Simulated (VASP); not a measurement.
# SnClF (Pnma) in VASP: single point with r2SCAN

Aim: the single point of SnClF with r2SCAN.

All numbers are computed with VASP 6.6.1; they aren't measurements. Logs are shortened: lines on timing, memory, paths and dates and some standing lists are left out, and cuts for length are marked.

## Step 1: The cell of the first run

Symmetry: Pnma, No. 62, orthorhombic system. Conventional cell: a = 6.134 Å, b = 4.355 Å, c = 10.503 Å, α = 90.00°, β = 90.00°, γ = 90.00°. Sn (site symmetry m) has 3 F at 2.22 to 2.37 Å and 1 Cl at 2.52 Å within 2.9 Å. Cl (site symmetry m) has 3 Sn at 2.52 to 3.30 Å and 4 F at 3.24 to 3.30 Å within 3.3 Å. F (site symmetry m) has 3 Sn at 2.22 to 2.37 Å and 2 F at 2.56 Å within 2.9 Å.

## Step 2: Single point, r2SCAN

The input, POSCAR:

```
SnClF
1.0
    6.1341220065      0.0000000000      0.0000000000
    0.0000000000      4.3552764562      0.0000000000
    0.0000000000      0.0000000000     10.5034321832
Sn Cl F
4 4 4
Direct
    0.2112348433      0.2500000000      0.0833837145
    0.2887651567      0.7500000000      0.5833837145
    0.7112348433      0.2500000000      0.4166162855
    0.7887651567      0.7500000000      0.9166162855
    0.3938571914      0.2500000000      0.8687721776
    0.1061428086      0.7500000000      0.3687721776
    0.8938571914      0.2500000000      0.6312278224
    0.6061428086      0.7500000000      0.1312278224
    0.3983911513      0.2500000000      0.5229838828
    0.1016088487      0.7500000000      0.0229838828
    0.8983911513      0.2500000000      0.9770161172
    0.6016088487      0.7500000000      0.4770161172
```

The input, INCAR.step1:

```
SYSTEM = SnClF
  ALGO = Normal
  EDIFF = 1E-4
  ENCUT = 520
  GGA = PE
  ISMEAR = -1
  KPAR = 4
  LASPH = .True.
  LCHARG = .False.
  LREAL = .False.
  LWAVE = .True.
  NBANDS = 68
  NELM = 80
  PREC = Accurate
  SIGMA = 0.02
```

The input, INCAR.step2:

```
SYSTEM = SnClF
  ALGO = Normal
  EDIFF = 1E-6
  ENCUT = 520
  ISIF = 2
  ISMEAR = -1
  ISTART = 1
  KPAR = 4
  LASPH = .True.
  LCHARG = .True.
  LMIXTAU = .True.
  LREAL = .False.
  LVHAR = .True.
  LWAVE = .False.
  METAGGA = R2SCAN
  NBANDS = 68
  NELM = 80
  PREC = Accurate
  SIGMA = 0.02
```

The input, KPOINTS:

```
k-points
0
Gamma
  4 6 4
  0 0 0
```

Potentials or basis: VASP PAW PBE potentials, release 64 (Sn_d, Cl, F).

Run with:

```bash
$ cat potpaw_PBE.64/Sn_d/POTCAR potpaw_PBE.64/Cl/POTCAR potpaw_PBE.64/F/POTCAR > POTCAR
$ cp INCAR.step1 INCAR
$ mpirun -np 4 vasp_std > vasp.out
$ cp INCAR.step2 INCAR
$ mpirun -np 4 vasp_std > vasp.out
```

OUTCAR:

```text
SYSTEM = SnClF
   EDIFF = 1E-6
   ENCUT = 520
   ISIF = 2
   ISMEAR = -1
   ISTART = 1
   LASPH = .True.
   LREAL = .False.
   METAGGA = R2SCAN
   NELM = 80
   PREC = Accurate

 ion  position               nearest neighbor table
   1  0.211  0.250  0.083-  11 2.22  10 2.37  10 2.37   5 2.52
   2  0.289  0.750  0.583-  12 2.22   9 2.37   9 2.37   6 2.52
   3  0.711  0.250  0.417-   9 2.22  12 2.37  12 2.37   7 2.52
   4  0.789  0.750  0.917-  10 2.22  11 2.37  11 2.37   8 2.52
   5  0.394  0.250  0.869-   1 2.52
   6  0.106  0.750  0.369-   2 2.52
   7  0.894  0.250  0.631-   3 2.52
   8  0.606  0.750  0.131-   4 2.52
   9  0.398  0.250  0.523-   3 2.22   2 2.37   2 2.37
  10  0.102  0.750  0.023-   4 2.22   1 2.37   1 2.37
  11  0.898  0.250  0.977-   1 2.22   4 2.37   4 2.37
  12  0.602  0.750  0.477-   2 2.22   3 2.37   3 2.37

  LATTYP: Found a simple orthorhombic cell.
 ALAT       =     4.3552764562
 B/A-ratio  =     1.4084345892
 C/A-ratio  =     2.4116568234

  Lattice vectors:

 A1 = (   0.0000000000,  -4.3552764562,   0.0000000000)
 A2 = (   6.1341220065,   0.0000000000,   0.0000000000)
 A3 = (   0.0000000000,   0.0000000000,  10.5034321832)

Analysis of symmetry for initial positions (statically):
=====================================================================
 Subroutine PRICEL returns:
 Original cell was already a primitive cell.

 Routine SETGRP: Setting up the symmetry group for a
 simple orthorhombic supercell.

 Subroutine GETGRP returns: Found  8 space group operations
 (whereof  2 operations were pure point group operations)
 out of a pool of  8 trial point group operations.

The static configuration has the point symmetry S_2 .
 The point group associated with its full space group is D_2h.

Analysis of symmetry for dynamics (positions and initial velocities):
=====================================================================
 Subroutine PRICEL returns:
 Original cell was already a primitive cell.

 Routine SETGRP: Setting up the symmetry group for a
 simple orthorhombic supercell.

 Subroutine GETGRP returns: Found  8 space group operations
 (whereof  2 operations were pure point group operations)
 out of a pool of  8 trial point group operations.

The dynamic configuration has the point symmetry S_2 .
 The point group associated with its full space group is D_2h.

 Subroutine INISYM returns: Found  8 space group operations
 (whereof  2 operations are pure point group operations),
 and found     1 'primitive' translations

----------------------------------------------------------------------------------------

                                     Primitive cell

  volume of cell :     280.6076

  direct lattice vectors                    reciprocal lattice vectors
     6.134122007  0.000000000  0.000000000     0.163022516  0.000000000  0.000000000
     0.000000000  4.355276456  0.000000000     0.000000000  0.229606550  0.000000000
     0.000000000  0.000000000 10.503432183     0.000000000  0.000000000  0.095206974

  length of vectors
     6.134122007  4.355276456 10.503432183     0.163022516  0.229606550  0.095206974

  position of ions in fractional coordinates (direct lattice)
     0.211234843  0.250000000  0.083383715
     0.288765157  0.750000000  0.583383715
     0.711234843  0.250000000  0.416616285
     0.788765157  0.750000000  0.916616285
     0.393857191  0.250000000  0.868772178
     0.106142809  0.750000000  0.368772178
     0.893857191  0.250000000  0.631227822
     0.606142809  0.750000000  0.131227822
     0.398391151  0.250000000  0.522983883
     0.101608849  0.750000000  0.022983883
     0.898391151  0.250000000  0.977016117
     0.601608849  0.750000000  0.477016117

  ion indices of the primitive-cell ions
   primitive index   ion index
                 1           1
                 2           2
                 3           3
                 4           4
                 5           5
                 6           6
                 7           7
                 8           8
                 9           9
                10          10
                11          11
                12          12

----------------------------------------------------------------------------------------

 KPOINTS: k-points

Automatic generation of k-mesh.
 Grid dimensions read from file:
 generate k-points for:    4    6    4

 Generating k-lattice:

  Cartesian coordinates                     Fractional coordinates (reciprocal lattice)
     0.040755629  0.000000000  0.000000000     0.250000000  0.000000000  0.000000000
     0.000000000  0.038267758  0.000000000     0.000000000  0.166666667  0.000000000
     0.000000000  0.000000000  0.023801744     0.000000000  0.000000000  0.250000000

  Length of vectors
     0.040755629  0.038267758  0.023801744

  Shift w.r.t. Gamma in fractional coordinates (k-lattice)
     0.000000000  0.000000000  0.000000000

 Subroutine IBZKPT returns following result:
 ===========================================

 Found     36 irreducible k-points:

 Following reciprocal coordinates:
            Coordinates               Weight
  0.000000  0.000000  0.000000      1.000000
  0.250000  0.000000  0.000000      2.000000
  0.500000  0.000000  0.000000      1.000000
  0.000000  0.166667  0.000000      2.000000
  0.250000  0.166667  0.000000      4.000000
  0.500000  0.166667  0.000000      2.000000
[... 16 lines left out ...]
  0.250000  0.500000  0.250000      4.000000
  0.500000  0.500000  0.250000      2.000000
 [... further k-points ...]
   k-points           NKPTS =     36   k-points in BZ     NKDIM =     36   number of bands    NBANDS=     68
   number of dos      NEDOS =    301   number of ions     NIONS =     12
   total plane-waves  NPLWV = 122880
   dimension x,y,z NGX =    48 NGY =   32 NGZ =   80
   dimension x,y,z NGXF=    96 NGYF=   64 NGZF=  160
   ions per type =               4   4   4
   NGX,Y,Z   is equivalent  to a cutoff of  13.01, 12.21, 12.66 a.u.
   NGXF,Y,Z  is equivalent  to a cutoff of  26.02, 24.43, 25.32 a.u.
 SYSTEM =  SnClF
   PREC   = accura    normal or accurate (medium, high low for compatibility)
   ISTART =      1    job   : 0-new  1-cont  2-samecut
   ICHARG =      0    charge: 1-file 2-atom 10-const
   ISPIN  =      1    spin polarized calculation?
   LNONCOLLINEAR =      F non collinear calculations
   LSORBIT =      F    spin-orbit coupling
   LASPH  =      T    aspherical Exc in radial PAW
   ENCUT  =  520.0 eV  38.22 Ry    6.18 a.u.  11.41  8.10 19.53*2*pi/ulx,y,z
   NELM   =     80;   NELMIN=  2; NELMDL=  0     # of ELM steps
   EDIFF  = 0.1E-05   stopping-criterion for ELM
   LREAL  =      F    real-space projection
[... 7 lines left out ...]
   TEBEG  =    0.0;   TEEND  =   0.0 temperature during run
   PSTRESS=    0.0 pullay stress
   NELECT =     112.0000    total number of electrons
   NUPDOWN=      -1.0000    fix difference up-down
   EMIN   =  10.00;   EMAX   =-10.00  energy-range for DOS
   EFERMI =   0.00;   METHOD = LEGACY
   ISMEAR =    -1;   SIGMA  =   0.02  broadening in eV -4-tet -1-fermi 0-gaus
   EFERMI_NEDOS =   21; number of points for ismear=-14 and -15
   IALGO  =     38    algorithm
   IMIX   =      4    mixing-type and parameters
     AMIX     =   0.40;   BMIX     =  1.00
     AMIX_MAG =   1.60;   BMIX_MAG =  1.00
  volume/ion in A,a.u.               =      23.38       157.80
  Fermi-wavevector in a.u.,A,eV,Ry     =   1.205353  2.277788 19.767588  1.452877
  Thomas-Fermi vector in A             =   2.341052
   LORBIT       =      0    0 simple, 1 ext, 2 COOP (PROOUT), +10 PAW based schemes
   METAGGA = R2SCAN    functional components
   LHFCALC =     F    Hartree Fock is set to
   AEXX    =    0.0000 exact exchange contribution
   IVDW    =     0    specifies the selected vdW correction
   LEPSILON=     F    determine dielectric tensor
   LRPA    =     F    only Hartree local field effects (RPA)
 non-spin polarized calculation
  energy-cutoff  :      520.00
  volume of cell :      280.61
 maximum number of plane-waves:      7614
 NGX is ok and might be reduce to    48
   NGX = 23   NGY = 17   NGZ = 39

 number of electron     112.0000007 magnetization

 Free energy of the ion-electron system (eV)
  ---------------------------------------------------
  ext. energy  EPLUGINS =         0.00000000
  ---------------------------------------------------
  free energy    TOTEN  =      -157.02773785 eV

  energy without entropy =     -157.02773785  energy(sigma->0) =     -157.02773785

 E-fermi :   2.1206     XC(G=0):  -9.2049

 val. band max:        1.6401935362   @ k =   0.0000   0.0000   0.0000
 cond. band min:       5.4163432533   @ k =   0.0000   0.3333   0.0000
 fundamental gap:      3.7761497171
 Fermi energy:         2.1206084974

 k-point     1 :       0.0000    0.0000    0.0000
  band No.  band energies     occupation
      1     -22.7386      2.00000
      2     -22.7381      2.00000
      3     -22.2425      2.00000
      4     -22.2423      2.00000
      5     -19.0728      2.00000
      6     -19.0725      2.00000
[... 60 lines left out ...]
     67       8.2169      0.00000
     68       8.8706      0.00000

 k-point     2 :       0.2500    0.0000    0.0000
  band No.  band energies     occupation
      1     -22.7382      2.00000
      2     -22.7379      2.00000
      3     -22.2426      2.00000
      4     -22.2424      2.00000
      5     -19.0730      2.00000
      6     -19.0728      2.00000
[... 1551 lines left out ...]
     67       8.7010      0.00000
     68       8.7010      0.00000

 k-point    24 :       0.5000    0.5000    0.2500
  band No.  band energies     occupation
      1     -22.4600      2.00000
      2     -22.4600      2.00000
      3     -22.4600      2.00000
      4     -22.4600      2.00000
      5     -19.0586      2.00000
      6     -19.0586      2.00000
[... 60 lines left out ...]
     67       8.2827      0.00000
     68       8.2827      0.00000

 [... further k-points ...]

------------------------ aborting loop because EDIFF is reached ----------------------------------------

  FORCE on cell =-STRESS in cart. coord.  units (eV):
  Direction    XX          YY          ZZ          XY          YZ          ZX
  --------------------------------------------------------------------------------------
  -------------------------------------------------------------------------------------
  Total        0.1707652      0.1009509     -0.0894009     -0.0000000      0.0000000      0.0000000
  in kB        0.9750133      0.5763968     -0.5104500     -0.0000000      0.0000000      0.0000000
  external PRESSURE =       0.3469867 kB  Pullay stress =       0.0000000 kB

 VOLUME and BASIS-vectors are now :
 -----------------------------------------------------------------------------
  energy-cutoff  :      520.00
  volume of cell :      280.61
      direct lattice vectors                 reciprocal lattice vectors
     6.134122007  0.000000000  0.000000000     0.163022516  0.000000000  0.000000000
     0.000000000  4.355276456  0.000000000     0.000000000  0.229606550  0.000000000
     0.000000000  0.000000000 10.503432183     0.000000000  0.000000000  0.095206974

 POSITION                                       TOTAL-FORCE (eV/Angst)
 -----------------------------------------------------------------------------------
      1.29574      1.08882      0.87582         0.071560     -0.000000      0.054152
      1.77132      3.26646      6.12753        -0.071560     -0.000000      0.054152
      4.36280      1.08882      4.37590         0.071560     -0.000000     -0.054152
      4.83838      3.26646      9.62762        -0.071560     -0.000000     -0.054152
      2.41597      1.08882      9.12509         0.001696     -0.000000     -0.008073
      0.65109      3.26646      3.87337        -0.001696     -0.000000     -0.008073
      5.48303      1.08882      6.63006         0.001696     -0.000000      0.008073
      3.71815      3.26646      1.37834        -0.001696     -0.000000      0.008073
      2.44378      1.08882      5.49313        -0.041648      0.000000      0.019625
      0.62328      3.26646      0.24141         0.041648      0.000000      0.019625
      5.51084      1.08882     10.26202        -0.041648      0.000000     -0.019625
      3.69034      3.26646      5.01031         0.041648     -0.000000     -0.019625
 -----------------------------------------------------------------------------------
    total drift:                                0.000000     -0.000000     -0.000000

  FREE ENERGIE OF THE ION-ELECTRON SYSTEM (eV)
  ---------------------------------------------------
  free  energy   TOTEN  =      -157.0277378516 eV

  energy  without entropy=     -157.0277378516  energy(sigma->0) =     -157.02773785
```

Wall time 4.6 min (4 MPI ranks of Intel Xeon 6975P-C (Granite Rapids), shared host); peak memory 0.72 GiB.

Results:

| Quantity | Value |
| --- | --- |
| Free energy | -157.0277 eV |
| Pressure | 0.0 GPa |
| Largest force | 0.090 eV/Å |
| Band gap on the k mesh | 3.78 eV (least direct gap 3.85 eV) |

Forces in eV/Å, atoms in the order of the input:
```
Sn   0.072  0.000  0.054
Sn  -0.072  0.000  0.054
Sn   0.072  0.000 -0.054
Sn  -0.072  0.000 -0.054
Cl   0.002  0.000 -0.008
Cl  -0.002  0.000 -0.008
Cl   0.002  0.000  0.008
Cl  -0.002  0.000  0.008
F   -0.042  0.000  0.020
F    0.042  0.000  0.020
F   -0.042  0.000 -0.020
F    0.042  0.000 -0.020
```

Stress tensor (GPa, compression positive):
```
 0.10  0.00  0.00
 0.00  0.06  0.00
 0.00  0.00 -0.05
```

Caveat: the PAW data sets were made with another functional, which shifts forces and pressure a little; spin-orbit coupling is left out, which moves the levels of the heavy elements.
